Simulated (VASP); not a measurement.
# HfPbO3 (e600) (Pm-3m) in VASP: single point with PBEsol

Aim: the single point of HfPbO3 (e600) with PBEsol.

Everything below comes from runs of VASP 6.6.1. Logs are shortened: lines on timing, memory, paths and dates and some standing lists are left out, and cuts for length are marked.

### Step 1. The cell of the first run

It takes space group Pm-3m (No. 221, cubic). Conventional cell: a = 4.119 Å, b = 4.119 Å, c = 4.119 Å, α = 90.00°, β = 90.00°, γ = 90.00°. Within 2.7 Å of Hf (site symmetry m-3m) lie 6 O at 2.06 Å. Within 3.8 Å of Pb (site symmetry m-3m) lie 12 O at 2.91 Å and 8 Hf at 3.57 Å. Within 2.7 Å of O (site symmetry 4/mmm) lie 2 Hf at 2.06 Å.

### Step 2. Single point, PBEsol

INCAR

```
ALGO = Normal ; EDIFF = 1E-6
ENCUT = 600 ; GGA = PS
GGA_COMPAT = F ; ISIF = 2
ISMEAR = 0 ; LASPH = T
LCHARG = F ; LREAL = F
LWAVE = F ; NBANDS = 29
NELM = 120 ; PREC = Accurate
SIGMA = 0.02
```

KPOINTS

```
k-points
0
Gamma
  8 8 8
```

POSCAR

```
HfPbO3
1.0
    4.1189609145      0.0000000000      0.0000000000
    0.0000000000      4.1189609145      0.0000000000
    0.0000000000      0.0000000000      4.1189609145
Hf Pb O
1 1 3
Direct
    0.5000000000      0.5000000000      0.5000000000
    0.0000000000      0.0000000000      0.0000000000
    0.0000000000      0.5000000000      0.5000000000
    0.5000000000      0.0000000000      0.5000000000
    0.5000000000      0.5000000000      0.0000000000
```

Potentials or basis: VASP PAW PBE potentials, release 64 (Hf_pv, Pb_d, O).

On the command line:

```console
> cat potpaw_PBE.64/Hf_pv/POTCAR potpaw_PBE.64/Pb_d/POTCAR potpaw_PBE.64/O/POTCAR > POTCAR
> mpirun -np 1 vasp_std > vasp.out
```

OUTCAR:

```text
EDIFF = 1E-6
   ENCUT = 600
   GGA = PS
   ISIF = 2
   ISMEAR = 0
   LASPH = T
   LREAL = F
   NELM = 120
   PREC = Accurate

 ion  position               nearest neighbor table
   1  0.500  0.500  0.500-   3 2.06   4 2.06   5 2.06   5 2.06   4 2.06   3 2.06   2 3.57   2 3.57
                             2 3.57   2 3.57   2 3.57   2 3.57   2 3.57   2 3.57
   2  0.000  0.000  0.000-   3 2.91   4 2.91   5 2.91   3 2.91   4 2.91   3 2.91   5 2.91   3 2.91
                             4 2.91   5 2.91   4 2.91   5 2.91   1 3.57   1 3.57   1 3.57   1 3.57
   3  0.000  0.500  0.500-   1 2.06   1 2.06   2 2.91   2 2.91   2 2.91   2 2.91
   4  0.500  0.000  0.500-   1 2.06   1 2.06   2 2.91   2 2.91   2 2.91   2 2.91
   5  0.500  0.500  0.000-   1 2.06   1 2.06   2 2.91   2 2.91   2 2.91   2 2.91

  LATTYP: Found a simple cubic cell.
 ALAT       =     4.1189609145

  Lattice vectors:

 A1 = (   4.1189609145,   0.0000000000,   0.0000000000)
 A2 = (   0.0000000000,   4.1189609145,   0.0000000000)
 A3 = (   0.0000000000,   0.0000000000,   4.1189609145)

Analysis of symmetry for initial positions (statically):
=====================================================================
 Subroutine PRICEL returns:
 Original cell was already a primitive cell.

 Routine SETGRP: Setting up the symmetry group for a
 simple cubic supercell.

 Subroutine GETGRP returns: Found 48 space group operations
 (whereof 48 operations were pure point group operations)
 out of a pool of 48 trial point group operations.

The static configuration has the point symmetry O_h .

Analysis of symmetry for dynamics (positions and initial velocities):
=====================================================================
 Subroutine PRICEL returns:
 Original cell was already a primitive cell.

 Routine SETGRP: Setting up the symmetry group for a
 simple cubic supercell.

 Subroutine GETGRP returns: Found 48 space group operations
 (whereof 48 operations were pure point group operations)
 out of a pool of 48 trial point group operations.

The dynamic configuration has the point symmetry O_h .

 Subroutine INISYM returns: Found 48 space group operations
 (whereof 48 operations are pure point group operations),
 and found     1 'primitive' translations

----------------------------------------------------------------------------------------

                                     Primitive cell

  volume of cell :      69.8816

  direct lattice vectors                    reciprocal lattice vectors
     4.118960914  0.000000000  0.000000000     0.242779677  0.000000000  0.000000000
     0.000000000  4.118960914  0.000000000     0.000000000  0.242779677  0.000000000
     0.000000000  0.000000000  4.118960914     0.000000000  0.000000000  0.242779677

  length of vectors
     4.118960914  4.118960914  4.118960914     0.242779677  0.242779677  0.242779677

  position of ions in fractional coordinates (direct lattice)
     0.500000000  0.500000000  0.500000000
     0.000000000  0.000000000  0.000000000
     0.000000000  0.500000000  0.500000000
     0.500000000  0.000000000  0.500000000
     0.500000000  0.500000000  0.000000000

  ion indices of the primitive-cell ions
   primitive index   ion index
                 1           1
                 2           2
                 3           3
                 4           4
                 5           5

----------------------------------------------------------------------------------------

 KPOINTS: k-points

Automatic generation of k-mesh.
 Grid dimensions read from file:
 generate k-points for:    8    8    8

 Generating k-lattice:

  Cartesian coordinates                     Fractional coordinates (reciprocal lattice)
     0.030347460  0.000000000  0.000000000     0.125000000  0.000000000  0.000000000
     0.000000000  0.030347460  0.000000000     0.000000000  0.125000000  0.000000000
     0.000000000  0.000000000  0.030347460     0.000000000  0.000000000  0.125000000

  Length of vectors
     0.030347460  0.030347460  0.030347460

  Shift w.r.t. Gamma in fractional coordinates (k-lattice)
     0.000000000  0.000000000  0.000000000

 Subroutine IBZKPT returns following result:
 ===========================================

 Found     35 irreducible k-points:

 Following reciprocal coordinates:
            Coordinates               Weight
  0.000000  0.000000  0.000000      1.000000
  0.125000  0.000000  0.000000      6.000000
  0.250000  0.000000  0.000000      6.000000
  0.375000  0.000000  0.000000      6.000000
  0.500000  0.000000  0.000000      3.000000
  0.125000  0.125000  0.000000     12.000000
[... 16 lines left out ...]
  0.375000  0.375000  0.125000     24.000000
  0.500000  0.375000  0.125000     24.000000
 [... further k-points ...]
   k-points           NKPTS =     35   k-points in BZ     NKDIM =     35   number of bands    NBANDS=     29
   number of dos      NEDOS =    301   number of ions     NIONS =      5
   total plane-waves  NPLWV =  46656
   dimension x,y,z NGX =    36 NGY =   36 NGZ =   36
   dimension x,y,z NGXF=    72 NGYF=   72 NGZF=   72
   ions per type =               1   1   3
   NGX,Y,Z   is equivalent  to a cutoff of  14.53, 14.53, 14.53 a.u.
   NGXF,Y,Z  is equivalent  to a cutoff of  29.06, 29.06, 29.06 a.u.
 SYSTEM =  unknown system
   PREC   = accura    normal or accurate (medium, high low for compatibility)
   ISTART =      0    job   : 0-new  1-cont  2-samecut
   ICHARG =      2    charge: 1-file 2-atom 10-const
   ISPIN  =      1    spin polarized calculation?
   LNONCOLLINEAR =      F non collinear calculations
   LSORBIT =      F    spin-orbit coupling
   LASPH  =      T    aspherical Exc in radial PAW
   ENCUT  =  600.0 eV  44.10 Ry    6.64 a.u.   8.23  8.23  8.23*2*pi/ulx,y,z
   NELM   =    120;   NELMIN=  2; NELMDL= -5     # of ELM steps
   EDIFF  = 0.1E-05   stopping-criterion for ELM
   LREAL  =      F    real-space projection
   EDIFFG = 0.1E-04   stopping-criterion for IOM
   NSW    =      0    number of steps for IOM
   IBRION =     -1    ionic relax: 0-MD 1-quasi-New 2-CG
   NFREE  =      0    steps in history (QN), initial steepest desc. (CG)
   ISIF   =      2    stress and relaxation
   ISYM   =      2    0-nonsym 1-usesym 2-fastsym
   POTIM  = 0.5000    time-step for ionic-motion
   TEBEG  =    0.0;   TEEND  =   0.0 temperature during run
   PSTRESS=    0.0 pullay stress
   NELECT =      42.0000    total number of electrons
   NUPDOWN=      -1.0000    fix difference up-down
   EMIN   =  10.00;   EMAX   =-10.00  energy-range for DOS
   EFERMI =   0.00;   METHOD = LEGACY
   ISMEAR =     0;   SIGMA  =   0.02  broadening in eV -4-tet -1-fermi 0-gaus
   EFERMI_NEDOS =   21; number of points for ismear=-14 and -15
   IALGO  =     38    algorithm
   IMIX   =      4    mixing-type and parameters
     AMIX     =   0.40;   BMIX     =  1.00
     AMIX_MAG =   1.60;   BMIX_MAG =  1.00
  volume/ion in A,a.u.               =      13.98        94.32
  Fermi-wavevector in a.u.,A,eV,Ry     =   1.381562  2.610773 25.969610  1.908712
  Thomas-Fermi vector in A             =   2.506334
   LORBIT       =      0    0 simple, 1 ext, 2 COOP (PROOUT), +10 PAW based schemes
   GGA     = PS    functional components
   LHFCALC =     F    Hartree Fock is set to
   AEXX    =    0.0000 exact exchange contribution
   IVDW    =     0    specifies the selected vdW correction
   LEPSILON=     F    determine dielectric tensor
   LRPA    =     F    only Hartree local field effects (RPA)
 non-spin polarized calculation
 Gauss-broadening in eV      SIGMA  =   0.02
  energy-cutoff  :      600.00
  volume of cell :       69.88
 maximum number of plane-waves:      2360
 NGX is ok and might be reduce to    36
   NGX = 17   NGY = 17   NGZ = 17

 number of electron      41.9999990 magnetization

 Free energy of the ion-electron system (eV)
  ---------------------------------------------------
  ext. energy  EPLUGINS =         0.00000000
  ---------------------------------------------------
  free energy    TOTEN  =       -43.05714840 eV

  energy without entropy =      -43.05714840  energy(sigma->0) =      -43.05714840

 E-fermi :   4.2501     XC(G=0): -11.3601

 val. band max:        4.0768297623   @ k =   0.5000   0.0000   0.0000
 cond. band min:       6.4679003011   @ k =   0.5000   0.0000   0.0000
 fundamental gap:      2.3910705388
 Fermi energy:         4.2501333118

 k-point     1 :       0.0000    0.0000    0.0000
  band No.  band energies     occupation
      1     -24.5115      2.00000
      2     -24.5115      2.00000
      3     -24.5115      2.00000
      4     -13.0346      2.00000
      5     -12.2965      2.00000
      6     -12.2965      2.00000
[... 21 lines left out ...]
     28      12.6088      0.00000
     29      12.6088      0.00000

 k-point     2 :       0.1250    0.0000    0.0000
  band No.  band energies     occupation
      1     -24.5349      2.00000
      2     -24.5109      2.00000
      3     -24.5109      2.00000
      4     -12.9597      2.00000
      5     -12.2741      2.00000
      6     -12.2263      2.00000
[... 21 lines left out ...]
     28      12.6918      0.00000
     29      13.2324      0.00000

 k-point     3 :       0.2500    0.0000    0.0000
  band No.  band energies     occupation
      1     -24.5904      2.00000
      2     -24.5092      2.00000
      3     -24.5092      2.00000
      4     -12.8072      2.00000
      5     -12.2141      2.00000
      6     -12.0277      2.00000
[... 21 lines left out ...]
     28      12.8401      0.00000
     29      14.2495      0.00000

 k-point     4 :       0.3750    0.0000    0.0000
  band No.  band energies     occupation
      1     -24.6446      2.00000
      2     -24.5076      2.00000
      3     -24.5076      2.00000
      4     -12.6894      2.00000
      5     -12.1421      2.00000
      6     -11.8142      2.00000
[... 21 lines left out ...]
     28      12.9326      0.00000
     29      14.6269      0.00000

 k-point     5 :       0.5000    0.0000    0.0000
  band No.  band energies     occupation
      1     -24.6667      2.00000
      2     -24.5069      2.00000
      3     -24.5069      2.00000
      4     -12.6480      2.00000
      5     -12.1067      2.00000
      6     -11.7354      2.00000
[... 21 lines left out ...]
     28      12.9601      0.00000
     29      14.7476      0.00000
[... 510 lines left out ...]
     28      14.1193      0.00000
     29      15.9393      0.00000

 k-point    22 :       0.5000    0.2500    0.1250
  band No.  band energies     occupation
      1     -24.6626      2.00000
      2     -24.5840      2.00000
      3     -24.5275      2.00000
      4     -12.4296      2.00000
      5     -11.8997      2.00000
      6     -11.6576      2.00000
[... 21 lines left out ...]
     28      14.0773      0.00000
     29      16.0987      0.00000

 k-point    23 :       0.3750    0.3750    0.1250
  band No.  band energies     occupation
      1     -24.6388      2.00000
      2     -24.6382      2.00000
      3     -24.5264      2.00000
      4     -12.4397      2.00000
      5     -11.7064      2.00000
      6     -11.6828      2.00000
[... 21 lines left out ...]
     28      14.0560      0.00000
     29      16.5777      0.00000

 k-point    24 :       0.5000    0.3750    0.1250
  band No.  band energies     occupation
      1     -24.6604      2.00000
      2     -24.6376      2.00000
      3     -24.5257      2.00000
      4     -12.4490      2.00000
      5     -11.6801      2.00000
      6     -11.6301      2.00000
[... 21 lines left out ...]
     28      13.9460      0.00000
     29      16.4625      0.00000

 [... further k-points ...]

------------------------ aborting loop because EDIFF is reached ----------------------------------------

  FORCE on cell =-STRESS in cart. coord.  units (eV):
  Direction    XX          YY          ZZ          XY          YZ          ZX
  --------------------------------------------------------------------------------------
  -------------------------------------------------------------------------------------
  Total       -0.7233044     -0.7233044     -0.7233044     -0.0000000     -0.0000000      0.0000000
  in kB      -16.5832128    -16.5832128    -16.5832128     -0.0000000     -0.0000000      0.0000000
  external PRESSURE =     -16.5832128 kB  Pullay stress =       0.0000000 kB

 VOLUME and BASIS-vectors are now :
 -----------------------------------------------------------------------------
  energy-cutoff  :      600.00
  volume of cell :       69.88
      direct lattice vectors                 reciprocal lattice vectors
     4.118960914  0.000000000  0.000000000     0.242779677  0.000000000  0.000000000
     0.000000000  4.118960914  0.000000000     0.000000000  0.242779677  0.000000000
     0.000000000  0.000000000  4.118960914     0.000000000  0.000000000  0.242779677

 POSITION                                       TOTAL-FORCE (eV/Angst)
 -----------------------------------------------------------------------------------
      2.05948      2.05948      2.05948         0.000000      0.000000      0.000000
      0.00000      0.00000      0.00000         0.000000      0.000000      0.000000
      0.00000      2.05948      2.05948         0.000000      0.000000      0.000000
      2.05948      0.00000      2.05948         0.000000      0.000000      0.000000
      2.05948      2.05948      0.00000         0.000000      0.000000      0.000000
 -----------------------------------------------------------------------------------
    total drift:                                0.000000      0.000000      0.000000

  FREE ENERGIE OF THE ION-ELECTRON SYSTEM (eV)
  ---------------------------------------------------
  free  energy   TOTEN  =       -43.0571484007 eV

  energy  without entropy=      -43.0571484007  energy(sigma->0) =      -43.05714840
```

Wall time 60 s (1 thread of Intel Xeon Platinum 8259CL at 2.50GHz (Skylake/Cascade Lake), shared host); peak memory 0.25 GiB.

Results:

```
Free energy            : -43.0571 eV
Pressure               : -1.7 GPa
Band gap on the k mesh : 2.39 eV, direct
```

Levels at points of the mesh, in eV from the valence-band top:
| k point | band 18 | band 19 | band 20 | band 21 | band 22 | band 23 | band 24 | band 25 |
| --- | --- | --- | --- | --- | --- | --- | --- | --- |
| (0.00, 0.00, 0.00) | -1.04 | -0.46 | -0.46 | -0.46 | 4.17 | 4.17 | 4.17 | 6.61 |
| (0.50, 0.00, 0.00) | -1.29 | -0.49 | -0.49 | 0.00 | 2.39 | 4.23 | 5.28 | 5.28 |
| (0.50, 0.50, 0.00) | -2.13 | -1.54 | -1.00 | 0.00 | 4.40 | 4.53 | 4.53 | 6.59 |
| (0.50, 0.50, 0.50) | -3.94 | -0.03 | -0.03 | -0.03 | 5.85 | 5.85 | 5.85 | 8.13 |

Caveat: the PAW data sets were made with another functional, which shifts forces and pressure a little; spin-orbit coupling is left out, which moves the levels of the heavy elements. A k mesh can miss the band edges.
